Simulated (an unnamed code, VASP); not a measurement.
## BP in two plane-wave programs

Wanted: the spread between two codes on one cell, functional and k mesh. The cell is taken from a series of runs on this material, whose earlier steps may have relaxed, scaled, displaced or heated it; both programs get it as it stands.

Calculated with the unnamed code; plane waves, with VASP 6.6.1 beside it; PBE.

### Step 1. The starting structure

The structure is orthorhombic, space group Imm2 (No. 44). The conventional cell has a = 3.216 Å, b = 3.248 Å, c = 4.539 Å, α = 90.00°, β = 90.00°, γ = 90.00°. Nearest to B lie 4 P at 1.97 to 1.98 Å. P has 4 B at 1.97 to 1.98 Å nearest. Farther neighbours are not listed.

Structure file:

```cif
data_structure
_symmetry_space_group_name_H-M 'Imm2'
_symmetry_Int_Tables_number 44
_cell_length_a 3.2156
_cell_length_b 3.2482
_cell_length_c 4.5387
_cell_angle_alpha 90.000
_cell_angle_beta 90.000
_cell_angle_gamma 90.000
_cell_volume 47.41
loop_
_atom_site_label
_atom_site_type_symbol
_atom_site_symmetry_multiplicity
_atom_site_Wyckoff_symbol
_atom_site_fract_x
_atom_site_fract_y
_atom_site_fract_z
_atom_site_occupancy
B1 B 2 a 0.00000 0.00000 0.00041 1
P1 P 2 b 0.50000 0.00000 0.74959 1
```

### Step 2. VASP: zone-centre phonons, PBE, pair 1

Second derivatives magnify differences that forces hide, and they need a tight electronic threshold.

Lines of VASP's logs that name or quote its potential files are left out.

INCAR reads:

```
SYSTEM = BP
PREC = Accurate
ENCUT = 500
EDIFF = 1E-08
NELM = 120
ISMEAR = 0
SIGMA = 0.01
LREAL = .FALSE.
ALGO = Normal
GGA = PE
NBANDS = 10
LORBIT = 11
LWAVE = .FALSE.
LCHARG = .FALSE.
ISIF = 2
IBRION = 8
LASPH = .TRUE.
GGA_COMPAT = .FALSE.
EFERMI = MIDGAP
KPAR = 2
```

POSCAR reads:

```
BP
1.0
    0.0115374980      2.2853090238      2.2693343986
    2.2853090238      0.0115374980      2.2693343986
    2.2968465218      2.2968465218      0.0000000001
B P
1 1
Direct
    0.9995928027      0.9995928027      0.0004071973
    0.7504071973      0.7504071973      0.7495928027
```

KPOINTS reads:

```
Automatic mesh
0
Gamma
12 12 12
0 0 0
```

Potentials, in the order of the species: B and P (PBE family, release 64).

The run is started by

```bash
$ mpirun -np 2 vasp_std
```

Numbers of over 12 decimals in the logs are rounded to 6 here.

The log of the run:

```text
[banner, memory and clock lines left out]
running    2 mpi-ranks, on    1 nodes
 distrk:  each k-point on    1 cores,    2 groups
 distr:  one band on    1 cores,    1 groups

 POSCAR found type information on POSCAR B P
 POSCAR found :  2 types and       2 ions
 LDA part: xc-table for (Slater+PW92), standard interpolation
 POSCAR, INCAR and KPOINTS ok, starting setup
 FFT: planning ... GRIDC
 FFT: planning ... GRID_SOFT
 FFT: planning ... GRID
 WAVECAR not read
 entering main loop
       N       E                     dE             d eps       ncg     rms          rms(c)
DAV:   1     0.895430324660E+01    0.89543E+01   -0.38757E+03  5624   0.697E+02
DAV:   2    -0.130553300314E+02   -0.22010E+02   -0.20851E+02  7992   0.108E+02
DAV:   3    -0.136028960123E+02   -0.54757E+00   -0.54645E+00  6886   0.160E+01
DAV:   4    -0.136051099744E+02   -0.22140E-02   -0.22137E-02  6896   0.115E+00
DAV:   5    -0.136051205128E+02   -0.10538E-04   -0.10538E-04  6718   0.730E-02    0.706E+00
DAV:   6    -0.130214617153E+02    0.58366E+00   -0.14074E+00  6268   0.547E+00    0.382E+00
DAV:   7    -0.129352023181E+02    0.86259E-01   -0.22671E-01  7226   0.254E+00    0.130E+00
DAV:   8    -0.129274607819E+02    0.77415E-02   -0.27733E-02  6468   0.982E-01    0.200E-01
DAV:   9    -0.129277752856E+02   -0.31450E-03   -0.66234E-04  6408   0.186E-01    0.117E-01
DAV:  10    -0.129279742340E+02   -0.19895E-03   -0.28795E-04  6616   0.111E-01    0.290E-02
DAV:  11    -0.129279836235E+02   -0.93895E-05   -0.10052E-05  7190   0.227E-02    0.302E-02
DAV:  12    -0.129279846495E+02   -0.10260E-05   -0.38188E-06  6358   0.107E-02    0.732E-03
DAV:  13    -0.129279846074E+02    0.42017E-07   -0.82252E-08  7092   0.212E-03    0.405E-03
DAV:  14    -0.129279846808E+02   -0.73363E-07   -0.28246E-08  6228   0.105E-03    0.139E-04
DAV:  15    -0.129279846629E+02    0.17943E-07   -0.21584E-09  3196   0.307E-04    0.582E-04
DAV:  16    -0.129279846654E+02   -0.25225E-08   -0.50676E-10  2992   0.125E-04
   1 F= -.12927985E+02 E0= -.12927985E+02  d E =0.000000E+00
 Linear response reoptimize wavefunctions to high precision
DAV:   1    -0.129279846641E+02    0.12533E-08   -0.40019E-11  3406   0.403E-05
DAV:   2    -0.129279846641E+02   -0.25011E-11   -0.21770E-12  2936   0.116E-05
 Linear response DOF=           4
 Linear response progress:
  Degree of freedom:   1/  4
       N       E                     dE             d eps       ncg     rms          rms(c)
RMM:   1    -0.451750456627E-01   -0.45175E-01   -0.57701E-03 43453   0.115E+00
RMM:   2    -0.413925588941E-01    0.37825E-02   -0.11613E-03 27325   0.242E-01    0.139E-01
RMM:   3    -0.414109219742E-01   -0.18363E-04   -0.19006E-04 28691   0.813E-02    0.745E-02
RMM:   4    -0.417792095391E-01   -0.36829E-03   -0.18626E-04 27815   0.781E-02    0.957E-03
RMM:   5    -0.417429879207E-01    0.36222E-04   -0.19118E-06 29639   0.118E-02    0.111E-03
RMM:   6    -0.417427039533E-01    0.28397E-06   -0.17607E-09 29830   0.151E-03    0.541E-04
RMM:   7    -0.417411441781E-01    0.15598E-05    0.44622E-07 30196   0.490E-04    0.108E-04
RMM:   8    -0.417415667231E-01   -0.42254E-06    0.19835E-07 31148   0.129E-04    0.263E-05
RMM:   9    -0.417414425969E-01    0.12413E-06    0.92927E-08 30967   0.453E-05    0.560E-06
RMM:  10    -0.417414587155E-01   -0.16119E-07   -0.11476E-08 31699   0.193E-05    0.105E-06
RMM:  11    -0.417414516015E-01    0.71141E-08   -0.60717E-09 29407   0.116E-05    0.362E-07
 first order change of Fermi-energy   0.40790E-04
 force on displaced ion       1 direction 1 : -18.478   0.277  -0.000
 Linear response progress:
  Degree of freedom:   2/  4
       N       E                     dE             d eps       ncg     rms          rms(c)
RMM:   1    -0.445818022282E-01   -0.44582E-01   -0.22544E-03 13549   0.114E+00
RMM:   2    -0.413734000353E-01    0.32084E-02   -0.11359E-03  8823   0.238E-01    0.138E-01
RMM:   3    -0.413903898467E-01   -0.16990E-04   -0.17997E-04  9135   0.806E-02    0.740E-02
RMM:   4    -0.417559013672E-01   -0.36551E-03   -0.17596E-04  8930   0.774E-02    0.958E-03
RMM:   5    -0.417216038603E-01    0.34298E-04   -0.17381E-06  9499   0.116E-02    0.121E-03
RMM:   6    -0.417206915359E-01    0.91232E-06   -0.29830E-08  9482   0.158E-03    0.518E-04
RMM:   7    -0.417190639748E-01    0.16276E-05    0.76240E-09  9639   0.474E-04    0.134E-04
RMM:   8    -0.417193180620E-01   -0.25409E-06    0.12349E-09  9772   0.138E-04    0.349E-05
RMM:   9    -0.417192232798E-01    0.94782E-07   -0.96557E-10  9907   0.496E-05    0.799E-06
RMM:  10    -0.417192723320E-01   -0.49052E-07   -0.89926E-10  9995   0.230E-05    0.309E-06
RMM:  11    -0.417192678814E-01    0.44506E-08    0.77227E-10  9449   0.145E-05    0.414E-07
 first order change of Fermi-energy   0.33439E+00
 force on displaced ion       1 direction 3 :   0.000   0.000 -18.519
 Linear response progress:
  Degree of freedom:   3/  4
       N       E                     dE             d eps       ncg     rms          rms(c)
RMM:   1    -0.437659362012E-01   -0.43766E-01    0.42280E-03 41170   0.143E+00
RMM:   2    -0.408634490618E-01    0.29025E-02   -0.96778E-04 26864   0.222E-01    0.145E-01
RMM:   3    -0.408676805400E-01   -0.42315E-05   -0.30224E-05 28778   0.370E-02    0.832E-02
RMM:   4    -0.411244804316E-01   -0.25680E-03   -0.23095E-05 28353   0.379E-02    0.854E-03
RMM:   5    -0.410915197875E-01    0.32961E-04   -0.90261E-07 30115   0.634E-03    0.421E-03
RMM:   6    -0.410834230298E-01    0.80968E-05    0.13128E-08 30004   0.100E-03    0.242E-03
RMM:   7    -0.410818494409E-01    0.15736E-05    0.12009E-07 29594   0.796E-04    0.118E-04
RMM:   8    -0.410811726978E-01    0.67674E-06    0.13427E-07 31026   0.106E-04    0.544E-05
RMM:   9    -0.410811271941E-01    0.45504E-07   -0.17683E-07 30539   0.486E-05    0.147E-05
RMM:  10    -0.410811522989E-01   -0.25105E-07   -0.14053E-07 31966   0.191E-05    0.989E-06
RMM:  11    -0.410811479785E-01    0.43204E-08   -0.14479E-07 28990   0.124E-05    0.290E-07
RMM:  12    -0.410811487595E-01   -0.78106E-09   -0.15490E-07 19921   0.986E-06    0.190E-07
RMM:  13    -0.410811501838E-01   -0.14243E-08   -0.17305E-07 11922   0.986E-06    0.108E-08
 first order change of Fermi-energy   0.26222E-04
 force on displaced ion       2 direction 1 : -18.474   0.279   0.000
 Linear response progress:
  Degree of freedom:   4/  4
       N       E                     dE             d eps       ncg     rms          rms(c)
RMM:   1    -0.432074525051E-01   -0.43207E-01    0.69544E-03 12977   0.142E+00
RMM:   2    -0.407592513927E-01    0.24482E-02   -0.87581E-04  8690   0.218E-01    0.144E-01
RMM:   3    -0.407620634766E-01   -0.28121E-05   -0.23830E-05  9219   0.366E-02    0.825E-02
RMM:   4    -0.410084485299E-01   -0.24639E-03   -0.20831E-05  9077   0.375E-02    0.848E-03
RMM:   5    -0.409792787639E-01    0.29170E-04   -0.78642E-07  9601   0.601E-03    0.437E-03
RMM:   6    -0.409696606824E-01    0.96181E-05    0.52495E-09  9510   0.108E-03    0.230E-03
RMM:   7    -0.409680012323E-01    0.16595E-05    0.34763E-09  9499   0.613E-04    0.529E-04
RMM:   8    -0.409670159800E-01    0.98525E-06   -0.44610E-09  9566   0.247E-04    0.586E-05
RMM:   9    -0.409670608365E-01   -0.44856E-07   -0.85445E-09  9953   0.496E-05    0.407E-05
RMM:  10    -0.409670276180E-01    0.33219E-07   -0.68547E-09 10001   0.195E-05    0.521E-06
RMM:  11    -0.409670324210E-01   -0.48030E-08   -0.17162E-08  9410   0.117E-05    0.495E-07
 first order change of Fermi-energy  -0.33374E+00
 force on displaced ion       2 direction 3 :   0.000   0.000 -18.515
 Linear response finished
```

Hardware: 2 MPI ranks of Intel Xeon Platinum 8559C (Emerald Rapids), shared host.

Parts of OUTCAR (step 2):

```text
ion  position               nearest neighbor table
   1  1.000  1.000  0.000-   2 1.97   2 1.97   2 1.98   2 1.98
   2  0.750  0.750  0.750-   1 1.97   1 1.97   1 1.98   1 1.98

  LATTYP: Found a body centered orthorhombic cell.
 ALAT       =     3.2155985295
 B/A-ratio  =     1.0101483354
 C/A-ratio  =     1.4114538104

 Subroutine GETGRP returns: Found  4 space group operations
 (whereof  4 operations were pure point group operations)

The static configuration has the point symmetry C_2v.

 Found    280 irreducible k-points:

   k-points           NKPTS =    280   k-points in BZ     NKDIM =    280   number of bands    NBANDS=     10

   dimension x,y,z NGX =    24 NGY =   24 NGZ =   24
   dimension x,y,z NGXF=    48 NGYF=   48 NGZF=   48

   ENCUT  =  500.0 eV  36.75 Ry    6.06 a.u.   5.87  5.87  5.92*2*pi/ulx,y,z

   NELECT =       8.0000    total number of electrons

 k-points in reciprocal lattice and weights: Automatic mesh
   0.00000000  0.00000000  0.00000000       0.001
   0.08333333 -0.00000000  0.00000000       0.002
   0.16666667 -0.00000000  0.00000000       0.002
   0.25000000 -0.00000000 -0.00000000       0.002
   0.33333333  0.00000000  0.00000000       0.002
   0.41666667  0.00000000 -0.00000000       0.002
   0.50000000 -0.00000000 -0.00000000       0.001
   0.08333333  0.08333333  0.00000000       0.001
   0.16666667  0.08333333  0.00000000       0.002
[...]
0.25000000  0.25000000  0.50000000       0.001
  -0.25000000  0.25000000  0.50000000       0.001

 average (electrostatic) potential at core
       1 -24.9982       2 -81.4435

  Total       -0.2986177     -0.2986177     -0.0293969     -0.2699033     -0.0000000     -0.0000000
  in kB      -20.1845405    -20.1845405     -1.9870326    -18.2436387     -0.0000000     -0.0000000
  external PRESSURE =     -14.1187045 kB  Pullay stress =       0.0000000 kB

  energy-cutoff  :      500.00
  volume of cell :       23.70
      direct lattice vectors                 reciprocal lattice vectors
     0.011537498  2.285309024  2.269334399    -0.219898963  0.219898963  0.220328921
     2.285309024  0.011537498  2.269334399     0.219898963 -0.219898963  0.220328921
     2.296846522  2.296846522  0.000000000     0.217689774  0.217689774 -0.220328921

 POSITION                                       TOTAL-FORCE (eV/Angst)
 -----------------------------------------------------------------------------------
      2.29685      2.29685      4.53682         0.000000      0.000000      0.000515
      3.44527      3.44527      3.40585         0.000000      0.000000     -0.000515
 -----------------------------------------------------------------------------------
    total drift:                               -0.000000     -0.000000      0.000005

 Eigenvectors and eigenvalues of the dynamical matrix
 ----------------------------------------------------

   1 f  =   23.915679 THz   150.266640 2PiTHz  797.741167 cm-1    98.907255 meV
             X         Y         Z           dx          dy          dz
      2.296847  2.296847  4.536821    -0.608805    0.608805    0.000000
      3.445270  3.445270  3.405850     0.359661   -0.359661   -0.000000

   2 f  =   23.764310 THz   149.315566 2PiTHz  792.692072 cm-1    98.281247 meV
             X         Y         Z           dx          dy          dz
      2.296847  2.296847  4.536821     0.000000    0.000000    0.860994
      3.445270  3.445270  3.405850    -0.000000   -0.000000   -0.508615

   3 f  =   23.559531 THz   148.028901 2PiTHz  785.861373 cm-1    97.434348 meV
             X         Y         Z           dx          dy          dz
      2.296847  2.296847  4.536821     0.608826    0.608826   -0.000000
      3.445270  3.445270  3.405850    -0.359627   -0.359627    0.000000

   4 f/i=    0.000460 THz     0.002887 2PiTHz    0.015328 cm-1     0.001900 meV
             X         Y         Z           dx          dy          dz
      2.296847  2.296847  4.536821     0.359661   -0.359661    0.000000
      3.445270  3.445270  3.405850     0.608805   -0.608805    0.000000

   5 f/i=    0.001098 THz     0.006901 2PiTHz    0.036637 cm-1     0.004542 meV
             X         Y         Z           dx          dy          dz
      2.296847  2.296847  4.536821    -0.000000    0.000000    0.508615
      3.445270  3.445270  3.405850    -0.000000    0.000000    0.860994

   6 f/i=    0.001782 THz     0.011195 2PiTHz    0.059434 cm-1     0.007369 meV
             X         Y         Z           dx          dy          dz
      2.296847  2.296847  4.536821    -0.359627   -0.359627   -0.000000
      3.445270  3.445270  3.405850    -0.608826   -0.608826   -0.000000

 ELASTIC MODULI CONTR FROM IONIC RELAXATION (kBar)
 Direction    XX          YY          ZZ          XY          YZ          ZX
 --------------------------------------------------------------------------------
 XX          -0.2599     -0.2599     -0.3976      6.3335      0.0000      0.0000
 YY          -0.2599     -0.2599     -0.3976      6.3335      0.0000      0.0000
 ZZ          -0.3976     -0.3976     -0.6083      9.6894     -0.0000     -0.0000
 XY           6.3335      6.3335      9.6894   -154.3412     -0.0000     -0.0000
 YZ           0.0000      0.0000     -0.0000     -0.0000   -151.0139     16.1838
 ZX           0.0000      0.0000     -0.0000     -0.0000     16.1838   -147.2279
 --------------------------------------------------------------------------------
```

### Step 3. The unnamed code: zone-centre phonons, PBE, pair 1

The unnamed code runs on its PAW soft_1 files.

The same cell, functional and mesh now go to the unnamed code, which takes its cutoff from its data sets.

input.yaml reads:

```yaml
crystal:
  lattice:
    - [0.011537498, 2.2853090238, 2.2693343986]
    - [2.2853090238, 0.011537498, 2.2693343986]
    - [2.2968465218, 2.2968465218, 1.0e-10]
  atoms:
    - { symbol: B, position: [-0.0004071973, -0.0004071973, 0.0004071973] }
    - { symbol: P, position: [0.7504071973, 0.7504071973, 0.7495928027] }
kpoints:
  mp_grid: { grid: [12, 12, 12] }
hamiltonian:
  xc: pbe
  pseudopotentials: { kind: paw, paw: { folder: soft_1 } }
scf:
  occupations: { method: fixed }
output:
  eigenvalues: true
phonons:
  method: dfpt
```

The run is started by

```bash
$ dft run input.yaml --threads 4 --pin off --max-ram 10240MiB --backend cpu --events-out ev --progress --plain --runs-dir out
```

The log of the run:

```text
zone centre: on kpoints.mp_grid the ground state, and the responses unless they are solved on pairs of k-points, stand on 476 of the mesh's 1728 k-points, reduced under 2 symmetry operations, with k and −k counted as one. Each operation leaves every solved displacement unchanged or reverses it
Engine: dft, aarch64-unknown-linux-gnu
Pseudopotentials: kind: paw
Pseudopotential: B, paw, valence charge 3, recommended cutoff 420 eV (normal), soft_1/B.paw
Pseudopotential: P, paw, valence charge 5, recommended cutoff 420 eV (normal), soft_1/P.paw
Functional definition: PBE
  parameter kappa = 0.804
  parameter beta = 0.066725
  exchange = pbe_x(kappa = kappa, mu = beta*pi^2/3)
  correlation = pbe_c(beta = beta)
Crystal: 2 atoms, lattice volume = 23.703 Å³
Basis set: ecut = 420 eV, 459 PW (Γ), exchange–correlation on 48×48×48 points (8 copies of the dense FFT grid, shifted against one another)
Bands: 8, of which v1, the nominal top of the filled ones, is band 4 counted from 1 (3 counted from 0)
Symmetry: 4 space group operations
k-points: 476 of 1728 (irreducible under 2 space group operations, time reversal used)
Non-local potential: B, projectors of the file, l = 0: 2, l = 1: 2, l = 2: 1
Non-local potential: P, projectors of the file, l = 0: 2, l = 1: 2, l = 2: 1
PAW form: soft (Blöchl's): semilocal exchange-correlation on the pseudo side does not see the compensation charge
PAW one-centre angular grid: B, 110 points (default); XC on 64 Gauss nodes
PAW one-centre angular grid: P, 110 points (default); XC on 64 Gauss nodes
Initial density: superposition of atomic densities (chi_scale 0.1, normalization cell, long waves kept (reshape's long-wave potential 0.00 eV rms))
Initial wavefunctions: pseudopotential atomic-orbital guess
Functional: x = pbe(κ = 0.804, μ = 0.219515), c = pbe(β = 0.066725)
SCF iter   1: F=—  HF=-913.125397 eV  |F-HF|=—  |Δ(HF+E_count)|=         —  Δρ=8.91e-2  dr2=2.12e0  ethr=3.10e-3  ⟨swp⟩=5.1  Hψ=27666  notcnv=0  defer=909
preconditioner: auto → none  [insulator: Δε(μ)=1.821 eV  Ē_g=12.811 eV  n_scr=0 (ndim 8)  ℏωp=21.6 eV  f_vac=0.000  ε∞_Penn≈3.8]
SCF iter   2: F=—  HF=-912.486264 eV  |F-HF|=—  |Δ(HF+E_count)|=   6.39e-1  Δρ=3.00e-2  dr2=1.61e-1  ethr=3.10e-3  ⟨swp⟩=2.5  Hψ=10626  notcnv=0  defer=825
SCF iter   3: F=—  HF=-912.448831 eV  |F-HF|=—  |Δ(HF+E_count)|=   3.74e-2  Δρ=1.21e-2  dr2=2.22e-2  ethr=2.02e-3  ⟨swp⟩=3.0  Hψ=6592  notcnv=0  defer=923
SCF iter   4: F=—  HF=-912.445538 eV  |F-HF|=—  |Δ(HF+E_count)|=   3.29e-3  Δρ=1.43e-3  dr2=2.34e-4  ethr=2.78e-4  ⟨swp⟩=2.5  Hψ=5482  notcnv=0  defer=950
SCF iter   5: F=—  HF=-912.445619 eV  |F-HF|=—  |Δ(HF+E_count)|=   8.03e-5  Δρ=1.35e-4  dr2=2.39e-6  ethr=2.92e-6  ⟨swp⟩=2.5  Hψ=6531  notcnv=0  defer=952
SCF iter   6: F=—  HF=-912.445620 eV  |F-HF|=—  |Δ(HF+E_count)|=   1.77e-6  Δρ=1.37e-5  dr2=6.37e-8  ethr=2.98e-8  ⟨swp⟩=2.3  Hψ=5585  notcnv=0  defer=893
SCF iter   7: F=—  HF=-912.445620 eV  |F-HF|=—  |Δ(HF+E_count)|=   5.34e-8  Δρ=1.63e-6  dr2=5.80e-10  ethr=7.96e-10  ⟨swp⟩=2.8  Hψ=5788  notcnv=0  defer=843
SCF iter   8: F=-912.445620 eV  HF=-912.445620 eV  |F-HF|=3.30e-12  |Δ(HF+E_count)|=  2.28e-10  Δρ=2.63e-7  dr2=1.44e-11  ethr=1.25e-12  ⟨swp⟩=9.4  Hψ=28375  notcnv=0
SCF 1 converged in 8 iterations: F = -912.445620 eV  dr2 = 1.44e-11
  greatest PAW one-centre occupation: 0.765 electrons in one spin orbital (limit 2), on the P atom at site 1 (counted from 0), in its partial waves of l = 0
DFPT response loops at Γ: preconditioner auto → none (the input reference at scf.mixing.eps_inf says where Resta's filter doesn't serve); β = 0.50; Broyden in place of MSR1
SCF converged after 8 iterations
Free energy (F): -912.445620 eV
Harris-Foulkes:  -912.445620 eV  (|F-HF|=3.30e-12)
Internal energy: -912.445620 eV  (E = F + TS)
E sigma→0 (E₀):  -912.445620 eV
Fermi energy:    9.091705 eV
--- Per-component energies (eV) ---
  E_band       = 20.902430
  E_kinetic    = 119.933222
  E_local      = -62.619085  (includes V_loc(G=0)·N_el)
  E_nonlocal   = 39.834286
  E_hartree    = 17.336648
  E_xc         = -106.577993
  E_vxc        = -100.766554  (∫ρ·V_xc dr)
  E_paw        = -636.232254  (= ΣΔE_a)
  E_vpaw       = -10.152731  (= ΣTr[D̂ρ^β])
  E_aug_tail   = 0.000006  (compensation charges beyond the density's cutoff)
  E_ewald      = -284.120450
  E_smearing   = -0.000000  (= −TS)
  E_closure    = -0.000000  (closes the sum)
  Σ components = -912.445620   (vs F -912.445620, Δ=0.00e0)
--- Band table (eV; the first three rows and the last of 476) ---
  k-point 0: bands = ["-6.2803", "8.9868", "9.0648", "9.0917", "12.3627", "12.4005", "12.5276", "16.2029"]
  k-point 1: bands = ["-6.1576", "8.0550", "8.8545", "8.8558", "12.6734", "12.7568", "12.8108", "16.5682"]
  k-point 2: bands = ["-5.7928", "6.1930", "8.4098", "8.4221", "13.0436", "13.2775", "13.3934", "17.5093"]
  k-point 475: bands = ["-1.4589", "0.5824", "4.8593", "5.0212", "10.3284", "10.6922", "20.9555", "21.0347"]
--- Phonons (Γ-DFPT): 4 representative perturbations + reference, on 476 of 1728 k-points (Σ response iterations 12) ---
  k mesh reduced under 2 symmetry operations, with k and −k counted as one. Each operation leaves every solved displacement unchanged or reverses it
  ASR residual: 9.859e-5 → 0.000e0 eV/Å²; symmetrization residual: 4.903e-7 eV/Å²
  ASR residual per site (eV/Å²): 9.86e-5 6.05e-5
  Γ frequencies (cm⁻¹): 0.00 0.00 0.00 787.09 793.91 798.93
  non-analytic LO–TO correction: not included (Born effective charges unavailable; polar crystals: no LO–TO splitting at Γ)
```

It took 7.6 s on 4 threads of Arm Neoverse V2, shared host; peak memory 0.52 GiB.

In the SCF lines HF is the Harris–Foulkes energy and dr2 the Hartree energy of the density residual, in eV; the loop may stop once dr2 is under the threshold and the program's other checks hold. Hψ counts applications of the Hamiltonian.

(Continued in part 2 of 2.)

[Lines on the potential files, build, host, timing and source positions are cut from VASP's logs without a mark.]

[Logs are printed without paths, hosts, clocks, repeated set-up lines and the standing remarks that a program may print on its own settings, such as how far it seeks lower states.]

[Hosts, paths, dates, database ids (printed as entryN), source tags and the programs' standing remarks are cut or masked in the printed files.]

[VASP runs that did not converge can be left out without a line of their own.]
